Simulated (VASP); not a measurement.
# EuZn2As2: magnetic orders

Aim: compare collinear orders of EuZn2As2. The start is a computed cell from the Materials Project.

Calculated with VASP 6.6.1; PBE, DFT+U (Eu f 6 eV), spin-polarised, from parallel moments; plane waves and PAW (Eu, Zn, As), in the first sound run; inputs show where later runs differ.

Report form: the programs' logs are mostly left out.

## 1. Set-up

Symmetry: P-3m1, No. 164, trigonal system. The conventional cell has a = 4.207 Å, b = 4.207 Å, c = 7.088 Å, α = 90.00°, β = 90.00°, γ = 120.00°. Eu has 6 As at 3.08 Å nearest. Nearest to Zn lie 4 As at 2.53 to 2.59 Å. As has 4 Zn at 2.53 to 2.59 Å and 3 Eu at 3.08 Å nearest. Farther neighbours are not listed.

Structure file:

```cif
data_structure
_symmetry_space_group_name_H-M 'P 1'
_symmetry_Int_Tables_number 1
_cell_length_a 4.2070
_cell_length_b 4.2070
_cell_length_c 7.0876
_cell_angle_alpha 90.000
_cell_angle_beta 90.000
_cell_angle_gamma 120.000
_cell_volume 108.64
loop_
_atom_site_label
_atom_site_type_symbol
_atom_site_fract_x
_atom_site_fract_y
_atom_site_fract_z
_atom_site_occupancy
Eu1 Eu 0.00000 0.00000 0.00000 1
Zn2 Zn 0.66667 0.33333 0.36751 1
Zn3 Zn 0.33333 0.66667 0.63249 1
As4 As 0.66667 0.33333 0.73305 1
As5 As 0.33333 0.66667 0.26695 1
```

## 2. Magnetic order, 5 atoms, start order ferro

Each run starts from other signs of the moments at the same geometry and cutoff; gentle mixing helps it keep them. Any wave vector in a name is a fraction of the reciprocal vectors of the first cell as typed.

Input file INCAR:

```
SYSTEM = EuZn2As2
PREC = Accurate
ENCUT = 420
EDIFF = 1E-06
NELM = 150
ISMEAR = -1
SIGMA = 0.15
LREAL = .FALSE.
ALGO = Normal
GGA = PE
NBANDS = 33
ISPIN = 2
MAGMOM = 7 0 0 0 0
LDAU = .TRUE.
LDAUTYPE = 2
LDAUL = 3 -1 -1
LDAUU = 6 0 0
LDAUJ = 0 0 0
LDAUPRINT = 1
LASPH = .TRUE.
LMAXMIX = 6
AMIX = 0.2
BMIX = 1E-04
AMIX_MAG = 0.8
BMIX_MAG = 1E-04
LORBIT = 11
LWAVE = .FALSE.
LCHARG = .TRUE.
KPAR = 4
```

Input file POSCAR:

```
EuZn2As2
1.0
    4.2070070711      0.0000000000      0.0000000000
   -2.1035035355      3.6433749974      0.0000000000
    0.0000000000      0.0000000000      7.0875974526
Eu Zn As
1 2 2
Direct
    0.0000000000      0.0000000000      0.0000000000
    0.6666666700      0.3333333300      0.3675067300
    0.3333333300      0.6666666700      0.6324932700
    0.6666666700      0.3333333300      0.7330531300
    0.3333333300      0.6666666700      0.2669468700
```

Input file KPOINTS:

```
Automatic mesh
0
Gamma
10 10 6
0 0 0
```

Potentials, in the order of the species: Eu, Zn and As (PBE family, release 64).

Started as:

```bash
> mpirun -np 4 vasp_std
```

Elapsed: 79 s, on 4 MPI ranks of AMD EPYC 9R45, shared host; peak memory 1.8 GiB.

The cell holds one magnetic atom, so no antiferromagnetic order fits into it.

Numbers from this step:

| Item | Value |
| --- | --- |
| electronic cycles | 19 |
| electrons | 51 |
| free energy (TOTEN) | -25.64 eV |
| energy at zero smearing | -25.63 eV |
| Fermi energy | 3.667 eV |
| moment of the cell, from the last line of the log | 6.993 μB |
| metallic | yes |

Spin moment in the PAW sphere by atom:

| atom | spin moment in the PAW sphere (μB) |
| --- | --- |
| Eu1 | 6.73 |
| Zn2 | -0.01 |
| Zn3 | -0.01 |
| As4 | -0.03 |
| As5 | -0.03 |

Force by atom:

| atom | x (eV/Å) | y (eV/Å) | z (eV/Å) | size |
| --- | --- | --- | --- | --- |
| Eu1 | 0.0000 | 0.0000 | 0.0000 | 0.0000 |
| Zn2 | 0.0000 | 0.0000 | 0.0042 | 0.0042 |
| Zn3 | 0.0000 | 0.0000 | -0.0042 | 0.0042 |
| As4 | 0.0000 | 0.0000 | 0.0774 | 0.0774 |
| As5 | 0.0000 | 0.0000 | -0.0774 | 0.0774 |

Spin density in the ac plane at fractional y = 0.333, with atoms of Zn and As within 0.2 Å of it.

Values in units of 1e-2 e/Å³, 23 rows by 14 columns, each cell a mean:
```
 1.7  2.7  3.4  2.9  1.9  1.1  0.7  0.4  0.2  0.1  0.2  0.3  0.6  1.0
 1.3  1.8  2.1  1.9  1.4  0.8  0.5  0.2 -0.1 -0.2 -0.1  0.1  0.4  0.7
 0.8  1.0  1.1  1.0  0.8  0.5  0.2 -0.2 -0.6 -0.8 -0.7 -0.3  0.1  0.4
 0.4  0.6  0.6  0.6  0.5  0.3  0.0 -0.6 -1.0 -1.2 -1.1 -0.7 -0.2  0.2
 0.2  0.3  0.3  0.3  0.2  0.0 -0.3 -0.7 -0.7 -0.6 -0.7 -0.7 -0.4  0.0
 0.0  0.1  0.2  0.1  0.1 -0.1 -0.4 -0.5 -0.1  0.3  0.0 -0.5 -0.4 -0.2
-0.1  0.0  0.1  0.0  0.0 -0.2 -0.4 -0.4  0.0  0.4  0.1 -0.3 -0.4 -0.3
-0.1  0.0  0.0  0.0 -0.1 -0.2 -0.3 -0.4 -0.3 -0.2 -0.2 -0.4 -0.4 -0.3
-0.1 -0.1  0.0  0.0 -0.1 -0.2 -0.3 -0.3 -0.3 -0.3 -0.3 -0.3 -0.3 -0.2
-0.1  0.0  0.0  0.0 -0.1 -0.1 -0.1 -0.2 -0.2 -0.2 -0.2 -0.2 -0.2 -0.1
 0.0  0.0  0.0  0.0  0.0 -0.1 -0.1 -0.1 -0.1 -0.1 -0.1 -0.1 -0.1 -0.1
 0.0  0.0  0.0  0.0  0.0  0.0  0.0  0.0  0.0  0.0  0.0  0.0  0.0  0.0
-0.1 -0.1 -0.1 -0.1 -0.1 -0.1 -0.1  0.0 -0.1 -0.1 -0.1  0.0  0.0 -0.1
-0.1 -0.1 -0.1 -0.1 -0.1 -0.1 -0.1 -0.1 -0.1 -0.1 -0.1 -0.1 -0.1 -0.1
-0.1 -0.1 -0.1 -0.1 -0.1 -0.1 -0.1 -0.1  0.0  0.0  0.0  0.0 -0.1 -0.1
-0.1 -0.1 -0.1 -0.1 -0.1 -0.2 -0.2 -0.1 -0.1 -0.1 -0.1 -0.1 -0.1 -0.2
 0.0  0.0  0.1  0.0  0.0 -0.1 -0.1 -0.1 -0.2 -0.3 -0.2 -0.1 -0.1 -0.1
 0.1  0.2  0.2  0.2  0.1  0.1  0.0  0.0 -0.1 -0.1 -0.1  0.0  0.0  0.0
 0.3  0.5  0.5  0.5  0.4  0.2  0.2  0.1  0.1  0.1  0.1  0.1  0.2  0.2
 0.6  0.9  1.0  0.9  0.7  0.5  0.3  0.2  0.2  0.2  0.2  0.2  0.3  0.4
 1.1  1.5  1.8  1.6  1.1  0.7  0.5  0.4  0.3  0.3  0.3  0.3  0.5  0.7
 1.6  2.5  3.1  2.7  1.8  1.0  0.7  0.4  0.4  0.3  0.3  0.4  0.6  0.9
 1.9  3.2  3.9  3.3  2.1  1.2  0.7  0.5  0.3  0.3  0.3  0.4  0.7  1.0
```
Columns run along a (4.2 Å), rows up along c (7.1 Å). Atoms in or near the plane, at fractional coordinates: Zn at (0.67, 0.37), As at (0.67, 0.73).

Valence density in the ac plane at fractional y = 0.333, with atoms of Zn and As within 0.2 Å of it. It is the smooth field of the valence electrons, not physical close to the nuclei.

Values in e/Å³, 23 rows by 14 columns, each cell a mean:
```
 0  0  0  0  0  0  0  0  0  0  0  0  0  0
 0  0  0  0  0  0  0  0  0  0  0  0  0  0
 0  0  0  0  0  0  0  0  0  0  0  0  0  0
 0  0  0  0  0  0  0  0  1  1  1  1  0  0
 0  0  0  0  0  0  0  1  0  0  0  1  0  0
 0  0  0  0  0  0  0  1  0  0  0  0  1  0
 0  0  0  0  0  0  0  1  0  0  0  1  1  0
 0  0  0  0  0  0  0  1  1  0  1  1  0  0
 0  0  0  0  0  0  0  0  1  1  1  0  0  0
 0  0  0  0  0  0  0  0  0  0  0  0  0  0
 0  0  0  0  0  0  0  0  0  0  0  0  0  0
 0  0  0  0  0  0  0  0  0  1  1  0  0  0
 0  0  0  0  0  0  0  1  3  5  4  1  0  0
 0  0  0  0  0  0  0  2  8 14 10  3  1  0
 0  0  0  0  0  0  0  3 10 17 12  4  1  0
 0  0  0  0  0  0  0  1  5  9  7  2  0  0
 0  0  0  0  0  0  0  0  1  2  1  0  0  0
 0  0  0  0  0  0  0  0  0  0  0  0  0  0
 0  0  0  0  0  0  0  0  0  0  0  0  0  0
 0  0  0  0  0  0  0  0  0  0  0  0  0  0
 0  0  0  0  0  0  0  0  0  0  0  0  0  0
 0  0  0  0  0  0  0  0  0  0  0  0  0  0
 0  0  0  0  0  0  0  0  0  0  0  0  0  0
```
Columns run along a (4.2 Å), rows up along c (7.1 Å). Atoms in or near the plane, at fractional coordinates: Zn at (0.67, 0.37), As at (0.67, 0.73).

The largest moment at the end is 6.73 μB, and the moments of the cell sum to 6.99 μB.

## 3. Magnetic order, 10 atoms, start order antiferro q=(0,1/2,0)

This step: PBE, DFT+U (Eu f 6 eV), spin-polarised, from moments of both signs; plane waves and PAW (Eu, Zn, As) (VASP 6.6.1).

System of this step: EuZn2As2. It takes space group P-3m1 (No. 164, trigonal). Conventional cell: a = 4.207 Å, b = 4.207 Å, c = 7.088 Å, α = 90.00°, β = 90.00°, γ = 120.00°. Eu has 6 As at 3.08 Å nearest. Nearest to Zn lie 4 As at 2.53 to 2.59 Å. As has 4 Zn at 2.53 to 2.59 Å and 3 Eu at 3.08 Å nearest. Farther neighbours are not listed.

Changes to INCAR since step 2:

```diff
@@ -10,5 +10,5 @@
 GGA = PE
-NBANDS = 33
+NBANDS = 63
 ISPIN = 2
-MAGMOM = 7 0 0 0 0
+MAGMOM = 7 -7 0 0 0 0 0 0 0 0
 LDAU = .TRUE.
```

Input file POSCAR:

```
EuZn2As2
1.0
    4.2070070711      0.0000000000      0.0000000000
   -4.2070070710      7.2867499948      0.0000000000
    0.0000000000      0.0000000000      7.0875974526
Eu Zn As
2 4 4
Direct
    0.0000000000      0.0000000000      0.0000000000
    0.0000000000      0.5000000000      0.0000000000
    0.6666666700      0.1666666650      0.3675067300
    0.6666666700      0.6666666650      0.3675067300
    0.3333333300      0.3333333350      0.6324932700
    0.3333333300      0.8333333350      0.6324932700
    0.6666666700      0.1666666650      0.7330531300
    0.6666666700      0.6666666650      0.7330531300
    0.3333333300      0.3333333350      0.2669468700
    0.3333333300      0.8333333350      0.2669468700
```

Input file KPOINTS:

```
Automatic mesh
0
Gamma
10 5 6
0 0 0
```

Started as:

```bash
> mpirun -np 4 vasp_std
```

Run time: 9.1 min. Hardware: 4 MPI ranks; peak memory 5.3 GiB.

The magnetic state follows from one typed start and may not be the lowest. The gap is read on the k-mesh alone, so it is an upper bound where the band edges lie off the mesh. The gap is under twice the smearing width, so the edge states are partly filled and the run can't tell a small gap from a semimetal.

This step gave:

```
electronic cycles              : 21
electrons                      : 102
free energy (TOTEN)            : -51.2760 eV
energy at zero smearing        : -51.2556 eV
Fermi energy                   : 3.670 eV
metallic                       : no
gap on the k-mesh              : 0.1587 eV
least direct gap on the k-mesh : 0.2491 eV
```

Spin moment in the PAW sphere by atom:

| atom | spin moment in the PAW sphere (μB) |
| --- | --- |
| Eu1 | 6.73 |
| Eu2 | -6.73 |
| Zn3 | 0.00 |
| Zn4 | 0.00 |
| Zn5 | 0.00 |
| Zn6 | 0.00 |
| As7 | 0.00 |
| As8 | 0.00 |
| As9 | 0.00 |
| As10 | 0.00 |

Force by atom:

| atom | x (eV/Å) | y (eV/Å) | z (eV/Å) | size |
| --- | --- | --- | --- | --- |
| Eu1 | 0.0000 | 0.0000 | 0.0000 | 0.0000 |
| Eu2 | 0.0000 | 0.0000 | 0.0000 | 0.0000 |
| Zn3 | 0.0000 | 0.0006 | 0.0049 | 0.0049 |
| Zn4 | 0.0000 | 0.0006 | 0.0049 | 0.0049 |
| Zn5 | 0.0000 | -0.0006 | -0.0049 | 0.0049 |
| Zn6 | 0.0000 | -0.0006 | -0.0049 | 0.0049 |
| As7 | 0.0000 | -0.0009 | 0.0736 | 0.0736 |
| As8 | 0.0000 | -0.0009 | 0.0736 | 0.0736 |
| As9 | 0.0000 | 0.0009 | -0.0736 | 0.0736 |
| As10 | 0.0000 | 0.0009 | -0.0736 | 0.0736 |

Spin density in the bc plane at fractional x = 0.333, with atoms of Zn and As within 0.2 Å of it.

Values in units of 1e-2 e/Å³, 11 rows by 16 columns, each cell a mean:
```
 1.8  2.8  1.7  0.6  0.2 -0.1 -0.4 -0.8 -1.8 -2.8 -1.7 -0.7 -0.2  0.1  0.4  0.8
 0.7  1.0  0.7  0.4  0.1  0.0 -0.2 -0.4 -0.7 -1.0 -0.7 -0.4 -0.1  0.0  0.2  0.4
 0.1  0.2  0.2  0.1  0.0  0.0  0.0 -0.1 -0.1 -0.2 -0.2 -0.1  0.0  0.0  0.0  0.1
 0.0  0.0 -0.1 -0.1  0.0  0.0  0.0  0.0  0.0  0.0  0.1  0.1  0.0  0.0  0.0  0.0
 0.0  0.0 -0.1 -0.1  0.0  0.0  0.0  0.0  0.0  0.0  0.1  0.1  0.0  0.0  0.0  0.0
 0.0  0.0  0.0  0.0  0.1  0.0  0.0 -0.1  0.0  0.0  0.0  0.0 -0.1  0.0  0.0  0.1
 0.0  0.0  0.0  0.1  0.0  0.0 -0.1 -0.1  0.0  0.0  0.0 -0.1  0.0  0.0  0.1  0.1
 0.1  0.1  0.1 -0.1 -0.2 -0.1  0.1  0.1 -0.1 -0.1 -0.1  0.1  0.2  0.1 -0.1 -0.1
 0.3  0.3  0.3  0.1  0.0  0.2  0.3  0.0 -0.3 -0.3 -0.3 -0.1  0.0 -0.2 -0.3  0.0
 0.9  1.1  0.9  0.5  0.3  0.1 -0.1 -0.5 -0.9 -1.2 -0.9 -0.5 -0.3 -0.1  0.1  0.5
 2.1  3.2  2.0  0.7  0.2 -0.1 -0.4 -0.9 -2.1 -3.3 -2.0 -0.7 -0.2  0.1  0.4  0.9
```
Columns run along b (8.4 Å), rows up along c (7.1 Å). Atoms in or near the plane, at fractional coordinates: Zn at (0.33, 0.63), Zn at (0.83, 0.63), As at (0.33, 0.27), As at (0.83, 0.27).

Valence density in the bc plane at fractional x = 0.333, with atoms of Zn and As within 0.2 Å of it. It is the smooth field of the valence electrons, not physical close to the nuclei.

Values in e/Å³, 11 rows by 16 columns, each cell a mean:
```
 0  0  0  0  0  0  0  0  0  0  0  0  0  0  0  0
 0  0  0  0  0  0  0  0  0  0  0  0  0  0  0  0
 0  0  0  0  0  1  0  0  0  0  0  0  0  1  0  0
 0  0  0  0  4 12  4  0  0  0  0  0  4 12  4  0
 0  0  0  0  3  8  3  0  0  0  0  0  3  8  3  0
 0  0  0  0  0  0  0  0  0  0  0  0  0  0  0  0
 0  0  0  0  0  0  0  0  0  0  0  0  0  0  0  0
 0  0  0  0  0  0  0  0  0  0  0  0  0  0  0  0
 0  0  0  0  1  0  1  0  0  0  0  0  1  0  1  0
 0  0  0  0  0  0  0  0  0  0  0  0  0  0  0  0
 0  0  0  0  0  0  0  0  0  0  0  0  0  0  0  0
```
Columns run along b (8.4 Å), rows up along c (7.1 Å). Atoms in or near the plane, at fractional coordinates: Zn at (0.33, 0.63), Zn at (0.83, 0.63), As at (0.33, 0.27), As at (0.83, 0.27).

The largest moment at the end is 6.73 μB, and the moments of the cell sum to 0.00 μB.

## 4. Spin-orbit coupling, axis [0.0, 0.0, 1.0]

This step: PBE, DFT+U (Eu f 6 eV), spin-orbit coupling, spin-polarised from a ferromagnetic start; plane waves and PAW (Eu, Zn, As) (VASP 6.6.1).

System of this step: EuZn2As2. Symmetry: P-3m1, No. 164, trigonal system. Conventional cell: a = 4.207 Å, b = 4.207 Å, c = 7.088 Å, α = 90.00°, β = 90.00°, γ = 120.00°. Eu has 6 As at 3.08 Å nearest. Zn has 4 As at 2.53 to 2.59 Å nearest. As has 4 Zn at 2.53 to 2.59 Å and 3 Eu at 3.08 Å nearest. Farther neighbours are not listed.

SAXIS turns the moments; symmetry is off, so that every direction uses the same k-points.

Input file INCAR:

```
SYSTEM = EuZn2As2
PREC = Accurate
ENCUT = 420
EDIFF = 1E-07
NELM = 150
ISMEAR = -1
SIGMA = 0.15
LREAL = .FALSE.
ALGO = Normal
GGA = PE
LNONCOLLINEAR = .TRUE.
MAGMOM = 0 0 6.727 0 0 -0.007 0 0 -0.007 0 0 -0.026 0 0 -0.026
NBANDS = 62
GGA_COMPAT = .FALSE.
LASPH = .TRUE.
LSORBIT = .TRUE.
LORBMOM = .TRUE.
ISYM = -1
LDAU = .TRUE.
LDAUTYPE = 2
LDAUL = 3 -1 -1
LDAUU = 6 0 0
LDAUJ = 0 0 0
LDAUPRINT = 1
LMAXMIX = 6
AMIX = 0.2
BMIX = 1E-04
AMIX_MAG = 0.8
BMIX_MAG = 1E-04
LORBIT = 11
LWAVE = .FALSE.
LCHARG = .FALSE.
KPAR = 4
SAXIS = 0 0 1
ISIF = 0
```

Input file POSCAR:

```
EuZn2As2
1.0
    4.2070070711      0.0000000000      0.0000000000
   -2.1035035355      3.6433749974      0.0000000000
    0.0000000000      0.0000000000      7.0875974526
Eu Zn As
1 2 2
Direct
    0.0000000000      0.0000000000      0.0000000000
    0.6666666700      0.3333333300      0.3675067300
    0.3333333300      0.6666666700      0.6324932700
    0.6666666700      0.3333333300      0.7330531300
    0.3333333300      0.6666666700      0.2669468700
```

Input file KPOINTS:

```
Automatic mesh
0
Gamma
8 8 4
0 0 0
```

Started as:

```bash
> mpirun -np 4 vasp_ncl
```

Elapsed: 19 min, on 4 MPI ranks; peak memory 7 GiB.

The k-mesh is coarse for a metal. DFT+U on an f shell has many metastable occupations, and no search among them was made.

Numbers from this step:

```
electronic cycles                                 : 32
electrons                                         : 51
free energy (TOTEN)                               : -26.23 eV
energy at zero smearing                           : -26.21 eV
Fermi energy                                      : 3.662 eV
moment of the cell, from the last line of the log : 0.0046, 3.00e-4, 6.955 μB
metallic                                          : yes
```

Orbital moment by atom:

| atom | x (μB) | y (μB) | z (μB) | size |
| --- | --- | --- | --- | --- |
| Eu1 | 0.0000 | 0.0000 | -0.0310 | 0.0310 |
| Zn2 | 0.0000 | 0.0000 | 0.0000 | 0.0000 |
| Zn3 | 0.0000 | 0.0000 | 0.0000 | 0.0000 |
| As4 | 0.0000 | 0.0000 | 0.0000 | 0.0000 |
| As5 | 0.0000 | 0.0000 | 0.0000 | 0.0000 |

On-site spin-orbit energy by atom:

| atom | on-site spin-orbit energy (eV) |
| --- | --- |
| Eu1 | -1.11 |
| Zn2 | -0.01 |
| Zn3 | -0.01 |
| As4 | -0.02 |
| As5 | -0.02 |

Force by atom:

| atom | x (eV/Å) | y (eV/Å) | z (eV/Å) | size |
| --- | --- | --- | --- | --- |
| Eu1 | 0.0000 | 0.0000 | -0.0001 | 0.0001 |
| Zn2 | 0.0000 | 0.0000 | 0.0032 | 0.0032 |
| Zn3 | 0.0000 | 0.0000 | -0.0032 | 0.0032 |
| As4 | 0.0000 | 0.0000 | 0.0778 | 0.0778 |
| As5 | 0.0000 | 0.0000 | -0.0778 | 0.0778 |

Spin moments are printed in the frame of SAXIS, so no table in Cartesian axes is made from them.

Energy at zero smearing: -26.21316 eV.

## 5. Spin-orbit coupling, axis [-1.0, 0.0, 0.0]

Changes to INCAR since step 4:

```diff
@@ -33,3 +33,3 @@
 KPAR = 4
-SAXIS = 0 0 1
+SAXIS = -1 0 0
 ISIF = 0
```

POSCAR is that of step 4.

KPOINTS is that of step 4.

Started as:

```bash
> mpirun -np 4 vasp_ncl
```

The job ended after 19 min (4 MPI ranks; peak memory 6.9 GiB; 60 min of CPU time).

Numbers from this step:

```
moment of the cell, from the last line of the log : 0.0048, 6.00e-4, 6.955 μB
```

Orbital moment by atom:

| atom | x (μB) | y (μB) | z (μB) | size |
| --- | --- | --- | --- | --- |
| Eu1 | 0.0310 | 0.0000 | 0.0000 | 0.0310 |
| Zn2 | 0.0000 | 0.0000 | 0.0000 | 0.0000 |
| Zn3 | 0.0000 | 0.0000 | 0.0000 | 0.0000 |
| As4 | 0.0000 | 0.0000 | 0.0000 | 0.0000 |
| As5 | 0.0000 | 0.0000 | 0.0000 | 0.0000 |

On-site spin-orbit energy by atom:

| atom | on-site spin-orbit energy (eV) |
| --- | --- |
| Eu1 | -1.11 |
| Zn2 | -0.01 |
| Zn3 | -0.01 |
| As4 | -0.02 |
| As5 | -0.02 |

Force by atom:

| atom | x (eV/Å) | y (eV/Å) | z (eV/Å) | size |
| --- | --- | --- | --- | --- |
| Eu1 | 0.0000 | 0.0000 | 0.0000 | 0.0000 |
| Zn2 | 0.0000 | 0.0000 | 0.0034 | 0.0034 |
| Zn3 | 0.0000 | 0.0000 | -0.0034 | 0.0034 |
| As4 | 0.0000 | 0.0001 | 0.0778 | 0.0778 |
| As5 | 0.0000 | -0.0001 | -0.0778 | 0.0778 |

Spin moments are printed in the frame of SAXIS, so no table in Cartesian axes is made from them.

Energy at zero smearing: -26.21323 eV.

## 6. Summary

This step: collinear magnetic orders, PBE, DFT+U (Eu f 6 eV); plane waves and PAW (VASP 6.6.1).

Derived from the runs above.

This step gave:

```yaml
mean_moment_in_the_lowest_run: 6.727 μB
```

Orders, by row:

| order | signs | energy above the lowest (meV/magnetic atom) | total moment (μB) | mean moment on carriers (μB) | gap on the mesh (eV) | signs at the end, of the atoms given a moment |
| --- | --- | --- | --- | --- | --- | --- |
| ferro | + | 0 | 6.993 | 6.727 | 0 | + |
| antiferro q=(0,1/2,0) | +- | 3.55 | 0 | 6.727 | 0.1587 | +- |

Anisotropy, by row:

| axis (Cartesian) | energy above the easiest (meV/magnetic atom) |
| --- | --- |
| 0 0 1 | 0.065 |
| -1 0 0 | 0 |

## 7. What came out

```yaml
lowest_order: fm
mean_moment_in_the_lowest_run: 6.73 μB
easy_axis: -1 0 0
```

What this shows: The lowest run started as ferro and holds 6.73 μB on average over the atoms that were given a moment; the next state, from antiferro q=(0,1/2,0), lies 3.5 meV a magnetic atom higher. It ends with the signs + and a net moment of 6.99 μB a cell: all moments parallel. The cell was not relaxed for each state; their pressures run from 2.2 to 2.3 GPa, which can move the order. Only these collinear orders were tried, and their comparison leaves spin-orbit coupling out.

[Lines on the potential files, build, host, timing and source positions are cut from VASP's logs without a mark.]

[Logs are printed without paths, hosts, clocks, repeated set-up lines and the standing remarks that a program may print on its own settings, such as how far it seeks lower states.]

[Hosts, paths, dates, database ids (printed as entryN), source tags and the programs' standing remarks are cut or masked in the printed files.]

[Runs that stopped without an error message from VASP are left out.]

[In band tables of VASP the shares of atoms and orbitals are scaled to a sum of 1 inside the atoms' spheres.]
